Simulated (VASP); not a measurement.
# Al24O35 (a cell with a defect) in VASP: single point with PBE

Aim: the single point of Al24O35 (a cell with a defect) with PBE.

All numbers are computed with VASP 6.6.1; they aren't measurements. Logs are shortened: lines on timing, memory, paths and dates and some standing lists are left out, and cuts for length are marked.

## (1) The cell of the first run

The cell holds a defect, 59 atoms: a = 4.760 Å, b = 4.760 Å, c = 25.991 Å, α = 90.00°, β = 90.00°, γ = 60.00°.

## (2) Single point, PBE

INCAR reads:

```
SYSTEM = Al24O35
ALGO = Normal
EDIFF = 1E-6
ENCUT = 520
GGA = PE
ISIF = 2
ISMEAR = 0
LASPH = .True.
LCHARG = .False.
LREAL = Auto
LUSENCCL = .False.
LWAVE = .False.
NBANDS = 176
NELECT = 280.0
NELM = 60
PREC = Accurate
SIGMA = 0.01
```

KPOINTS reads:

```
k-points
0
Gamma
  3 3 2
  0 0 0
```

POSCAR reads:

```
Al24O35
1.0
    2.3802500000     -4.1227139347      0.0000000000
   -2.3802500000     -4.1227139347      0.0000000000
    0.0000000000      0.0000000002    -25.9912000002
Al O
24 35
Direct
   -0.0353445246     -0.0465331485      0.8294603071
    0.3878607336      0.3941487133      0.6442657220
    0.6849020000      0.7001827544      0.4836009104
    0.0025440258      0.0157775126      0.3205998623
    0.3213082664      0.3344918571      0.1580457811
    0.6394887724      0.6521897576      0.9949194862
   -0.0335160877     -0.0182353334      0.9330657563
    0.2725179534      0.2788059331      0.7724009447
    0.7131998152      0.7020111912      0.5872063596
    0.0144769091      0.0271778943      0.4217471804
    0.3321748095      0.3453584003      0.2586208855
    0.6508891540      0.6641226409      0.0960668043
    0.0960522526      0.0150368258      0.6675904969
    0.3578937215      0.3662773738      0.5035108335
    0.6729309220      0.6860537093      0.3401082351
   -0.0084947660      0.0047969507      0.1772946760
    0.3103797210      0.3231707441      0.0149121459
    0.6309287223      0.6453188693      0.8541324972
    0.0213477974      0.0357379443      0.5625341695
    0.3434959225      0.3562869456      0.4017545207
    0.6618697159      0.6751614327      0.2393719906
   -0.0193870426     -0.0062642553      0.0765584316
    0.3003892929      0.3087729452      0.9131558331
    0.6516298409      0.5706144140      0.7490761697
    1.0156209002      0.3940120913      0.5416774119
    0.3174104566      0.7175863615      0.3745451013
    0.6323308408      0.0343358259      0.2083333333
    0.9490803052      0.3492562100      0.0421215654
    0.2726545754      0.6510457664      0.8749892548
    0.0390869512      0.3084726427      0.7147629274
    0.3981847994      0.6932776914      0.5422769118
    0.7056429000      0.0172831710      0.3746094151
    0.0205437920      0.3388741339      0.2084557914
    0.3349316195      0.6608066868      0.0423198134
    0.6547363648     -0.0177367799      0.8768353866
    0.3581940239      0.6275797154      0.7019037393
    0.6844034466      1.0119303018      0.5398312801
    0.0058599798      0.3317350472      0.3743468533
    0.3277925327      0.6461228746      0.2082108752
    0.6493834957      0.9610237667      0.0420572516
   -0.0266110247      0.2684818673      0.8743897549
    0.3354145255      0.8962372627      0.7929999708
    0.7704294040      0.3312521412      0.6236666959
    0.0487742311      0.6735986967      0.4581235319
    0.3630283198      0.9877618219      0.2914367412
    0.6789048448      0.3036383469      0.1252299254
   -0.0069320300      0.6178924356      0.9585431348
    0.9230564754      0.6256243581      0.7951651077
    0.4113082236      0.0213568227      0.6316668369
    0.6645032383      0.3585746822      0.4580660970
    0.9753111300      0.6801411399      0.2912470513
    0.2906461381      0.0018628292      0.1251996701
    0.6064971659      0.3221790544      0.9592726130
    0.6453098439      0.2553584431      0.7849998297
    0.0410423085      0.7436101912      0.6215015590
    0.3444876122      0.0601695007      0.4573940536
    0.6648038375      0.3760205286      0.2914669966
   -0.0134744733      0.6913555366      0.1254196154
    0.3080919845      0.0021634284      0.9586005696
```

Potentials or basis: VASP PAW PBE potentials, release 64 (Al, O).

Started as:

```
> cat potpaw_PBE.64/Al/POTCAR potpaw_PBE.64/O/POTCAR > POTCAR
> mpirun -np 1 vasp_std > vasp.out
```

OUTCAR:

```text
SYSTEM = Al24O35
   EDIFF = 1E-6
   ENCUT = 520
   GGA = PE
   ISIF = 2
   ISMEAR = 0
   LASPH = .True.
   LREAL = Auto
   NELECT = 280.0
   NELM = 60
   PREC = Accurate

 ion  position               nearest neighbor table
   1  0.965  0.953  0.829-  35 1.87  29 1.87  54 1.88  48 1.89  42 1.90  41 1.92   7 2.70  18 2.72
                            18 2.82  18 2.92   8 3.00   8 3.16   8 3.22  24 3.29
   2  0.388  0.394  0.644-  49 1.75  55 1.76  43 1.77  36 1.83  13 2.63  30 2.64  13 2.84  13 2.98
                             9 3.00   9 3.16   9 3.22  24 3.28
   3  0.685  0.700  0.484-  44 1.80  56 1.80  50 1.80  31 2.06  37 2.08  25 2.14   9 2.70  14 2.77
                            14 2.79  14 2.82  10 3.15  10 3.20  10 3.21
   4  0.003  0.016  0.321-  45 1.82  57 1.83  51 1.83  32 1.99  26 2.02  38 2.06  10 2.63  15 2.77
                            15 2.81  15 2.81  11 3.16  11 3.20  11 3.20
   5  0.321  0.334  0.158-  46 1.84  58 1.85  52 1.87  33 1.93  27 1.96  39 1.99  11 2.62  16 2.76
                            16 2.81  16 2.81  12 3.16  12 3.20  12 3.20
   6  0.639  0.652  0.995-  47 1.87  59 1.88  34 1.89  53 1.90  28 1.91  40 1.93  12 2.63  17 2.76
                            17 2.81  17 2.81   7 3.15   7 3.20   7 3.21
   7  0.966  0.982  0.933-  47 1.80  53 1.80  59 1.80  41 2.06  35 2.08  29 2.14   1 2.70  23 2.77
                            23 2.79  23 2.82   6 3.15   6 3.20   6 3.21
   8  0.273  0.279  0.772-  54 1.75  48 1.76  42 1.77  30 1.83  24 2.63  36 2.64  24 2.84  24 2.98
                             1 3.00   1 3.16   1 3.22  13 3.28
   9  0.713  0.702  0.587-  37 1.87  25 1.87  49 1.88  55 1.89  43 1.90  31 1.92   3 2.70  19 2.72
                            19 2.82  19 2.92   2 3.00   2 3.16   2 3.22  13 3.29
  10  0.014  0.027  0.422-  44 1.87  50 1.88  38 1.89  56 1.90  26 1.91  32 1.93   4 2.63  20 2.76
                            20 2.81  20 2.81   3 3.15   3 3.20   3 3.21
  11  0.332  0.345  0.259-  45 1.84  51 1.85  57 1.87  39 1.93  27 1.96  33 1.99   5 2.62  21 2.76
                            21 2.81  21 2.81   4 3.16   4 3.20   4 3.20
  12  0.651  0.664  0.096-  46 1.82  52 1.83  58 1.83  40 1.99  28 2.02  34 2.06   6 2.63  22 2.77
                            22 2.81  22 2.81   5 3.16   5 3.20   5 3.20
  13  0.096  0.015  0.668-  30 1.77  49 1.78  36 1.86  55 1.87  43 1.91   2 2.63  19 2.75   2 2.84
                             2 2.98  24 3.22  24 3.22   8 3.28   9 3.29
  14  0.358  0.366  0.504-  25 1.86  50 1.86  37 1.88  44 1.88  56 1.91  31 1.94  20 2.65   3 2.77
                             3 2.79   3 2.82  19 3.14  19 3.15  19 3.16
  15  0.673  0.686  0.340-  26 1.85  38 1.86  32 1.89  51 1.91  45 1.93  57 1.96  21 2.62   4 2.77
                             4 2.81   4 2.81  20 3.15  20 3.19  20 3.20
  16  0.992  0.005  0.177-  27 1.83  39 1.84  33 1.85  52 1.96  46 1.99  58 2.02  22 2.62   5 2.76
                             5 2.81   5 2.81  21 3.16  21 3.20  21 3.20
  17  0.310  0.323  0.015-  28 1.81  40 1.81  34 1.81  53 2.02  47 2.07  59 2.12  23 2.65   6 2.76
                             6 2.81   6 2.81  22 3.15  22 3.19  22 3.20
  18  0.631  0.645  0.854-  35 1.77  29 1.78  41 1.80  48 2.04  42 2.06  54 2.56   1 2.72  24 2.75
[... 46 lines left out ...]
  58  0.987  0.691  0.125-  12 1.83   5 1.85  22 1.91  16 2.02
  59  0.308  0.002  0.959-   7 1.80  23 1.86   6 1.88  17 2.12

  LATTYP: Found a hexagonal cell.
 ALAT       =     4.7605000000
[... 253 lines left out ...]
     AMIX_MAG =   1.60;   BMIX_MAG =  1.00
  volume/ion in A,a.u.               =       8.65        58.35
  Fermi-wavevector in a.u.,A,eV,Ry     =   1.340418  2.533022 24.445853  1.796720
  Thomas-Fermi vector in A             =   2.468732
   LORBIT       =      0    0 simple, 1 ext, 2 COOP (PROOUT), +10 PAW based schemes
   GGA     = PE    functional components
   LHFCALC =     F    Hartree Fock is set to
   AEXX    =    0.0000 exact exchange contribution
   IVDW    =     0    specifies the selected vdW correction
   LEPSILON=     F    determine dielectric tensor
   LRPA    =     F    only Hartree local field effects (RPA)
 non-spin polarized calculation
 Gauss-broadening in eV      SIGMA  =   0.01
  energy-cutoff  :      520.00
  volume of cell :      510.11
 maximum number of plane-waves:     13788
   NGX = 17   NGY = 17   NGZ = 97

 number of electron     280.0000002 magnetization

 Free energy of the ion-electron system (eV)
  ---------------------------------------------------
  ext. energy  EPLUGINS =         0.00000000
  ---------------------------------------------------
  free energy    TOTEN  =      -453.34163152 eV

  energy without entropy =     -453.34163152  energy(sigma->0) =     -453.34163152

 E-fermi :   7.3790     XC(G=0): -11.5131

 val. band max:        7.2316943902   @ k =   0.0000   0.0000   0.0000
 cond. band min:       8.6154168871   @ k =   0.0000   0.0000   0.0000
 fundamental gap:      1.3837224968
 Fermi energy:         7.3789629373

 k-point     1 :       0.0000    0.0000    0.0000
  band No.  band energies     occupation
      1     -14.3627      2.00000
      2     -14.1193      2.00000
      3     -13.1950      2.00000
      4     -12.9806      2.00000
      5     -12.5255      2.00000
      6     -12.3563      2.00000
[... 1229 lines left out ...]
    151      14.9808      0.00000
    152      15.0403      0.00000
 [bands above 152 left out]

------------------------ aborting loop because EDIFF is reached ----------------------------------------

  FORCE on cell =-STRESS in cart. coord.  units (eV):
  Direction    XX          YY          ZZ          XY          YZ          ZX
  --------------------------------------------------------------------------------------
  -------------------------------------------------------------------------------------
  Total       14.5690236     21.9315340     12.4618778      0.0000000    -13.6419792      0.0000000
  in kB       45.7592532     68.8838623     39.1410046      0.0000000    -42.8475371      0.0000000
  external PRESSURE =      51.2613734 kB  Pullay stress =       0.0000000 kB

 VOLUME and BASIS-vectors are now :
 -----------------------------------------------------------------------------
  energy-cutoff  :      520.00
  volume of cell :      510.11
      direct lattice vectors                 reciprocal lattice vectors
     2.380250000 -4.122713935  0.000000000     0.210061968 -0.121279334 -0.000000000
    -2.380250000 -4.122713935  0.000000000    -0.210061968 -0.121279334 -0.000000000
     0.000000000  0.000000000-25.991200000     0.000000000 -0.000000000 -0.038474561

 POSITION                                       TOTAL-FORCE (eV/Angst)
 -----------------------------------------------------------------------------------
      0.02663     -7.90787    -21.55867        -0.006786     -0.001693     -0.000922
     -0.01497     -3.22400    -16.74524        -0.003794      0.006288      0.010221
     -0.03637     -5.71031    -12.56937        -0.001896      0.000923      0.003979
     -0.03150     -0.07553     -8.33278         0.000980     -0.000200     -0.002124
     -0.03138     -2.70368     -4.10780        -0.001947      0.000924      0.007460
     -0.03023     -5.32522    -25.85915        -0.000802      0.001593      0.001425
[... 51 lines left out ...]
      0.70258     -6.91742     -3.25981         0.000196     -0.007639     -0.005580
      0.72819     -1.27909    -24.91518         0.003183     -0.002386     -0.000619
 -----------------------------------------------------------------------------------
    total drift:                               -0.023196     -0.000005      0.000277

  FREE ENERGIE OF THE ION-ELECTRON SYSTEM (eV)
  ---------------------------------------------------
  free  energy   TOTEN  =      -453.3416315225 eV

  energy  without entropy=     -453.3416315225  energy(sigma->0) =     -453.34163152
```

It took 5.3 min on 1 × NVIDIA H100 80GB with 1 thread of Intel Xeon Platinum 8481C at 2.70GHz (Sapphire Rapids), shared host; peak memory 1.7 GiB.

Results:

```
Free energy   : -453.3416 eV
Largest force : 0.026 eV/Å
```

Forces in eV/Å, atoms in the order of the input:
```
Al  -0.007 -0.002 -0.001
Al  -0.004  0.006  0.010
Al  -0.002  0.001  0.004
Al   0.001  0.000 -0.002
Al  -0.002  0.001  0.007
Al  -0.001  0.002  0.001
Al  -0.002 -0.001 -0.004
Al  -0.004 -0.006 -0.010
Al  -0.007  0.002  0.001
Al  -0.001 -0.002 -0.001
Al  -0.002 -0.001 -0.007
Al   0.001  0.000  0.002
Al  -0.004 -0.011  0.005
Al  -0.001  0.000  0.004
Al   0.003  0.001 -0.008
Al  -0.002  0.000  0.000
Al   0.004  0.002 -0.003
Al  -0.003  0.000 -0.007
Al  -0.003  0.000  0.007
Al   0.004 -0.002  0.003
Al  -0.002  0.000  0.000
Al   0.003 -0.001  0.008
Al  -0.001  0.000 -0.004
Al  -0.004  0.011 -0.005
O   -0.009 -0.005 -0.001
O   -0.008 -0.003  0.000
O   -0.010  0.000  0.000
O   -0.008  0.003  0.000
O   -0.009  0.005  0.001
O    0.007  0.008  0.024
O    0.008  0.003 -0.003
O    0.006 -0.001 -0.003
O    0.005 -0.008 -0.002
O   -0.005 -0.007 -0.001
O   -0.001 -0.006  0.005
O    0.007 -0.008 -0.024
O   -0.001  0.006 -0.005
O   -0.005  0.007  0.001
O    0.005  0.008  0.002
O    0.006  0.001  0.003
O    0.008 -0.003  0.003
O    0.008  0.011  0.008
O    0.008 -0.011 -0.008
O    0.007 -0.003 -0.002
O    0.007 -0.003  0.002
O    0.007  0.003 -0.002
O    0.007  0.003  0.002
O   -0.004 -0.002  0.002
O    0.006  0.017  0.010
O    0.003  0.002  0.001
O    0.000  0.008  0.006
O   -0.004  0.005  0.000
O   -0.004 -0.001  0.007
O    0.006 -0.017 -0.010
O   -0.004  0.002 -0.002
O   -0.004  0.001 -0.007
O   -0.004 -0.005  0.000
O    0.000 -0.008 -0.006
O    0.003 -0.002 -0.001
```

Caveat: the k points lie up to 0.51 Å⁻¹ apart; the cell carries a net charge on a neutralising background, which shifts energy and pressure; the cell is charged against a uniform background, so pressure and absolute levels hang on convention.
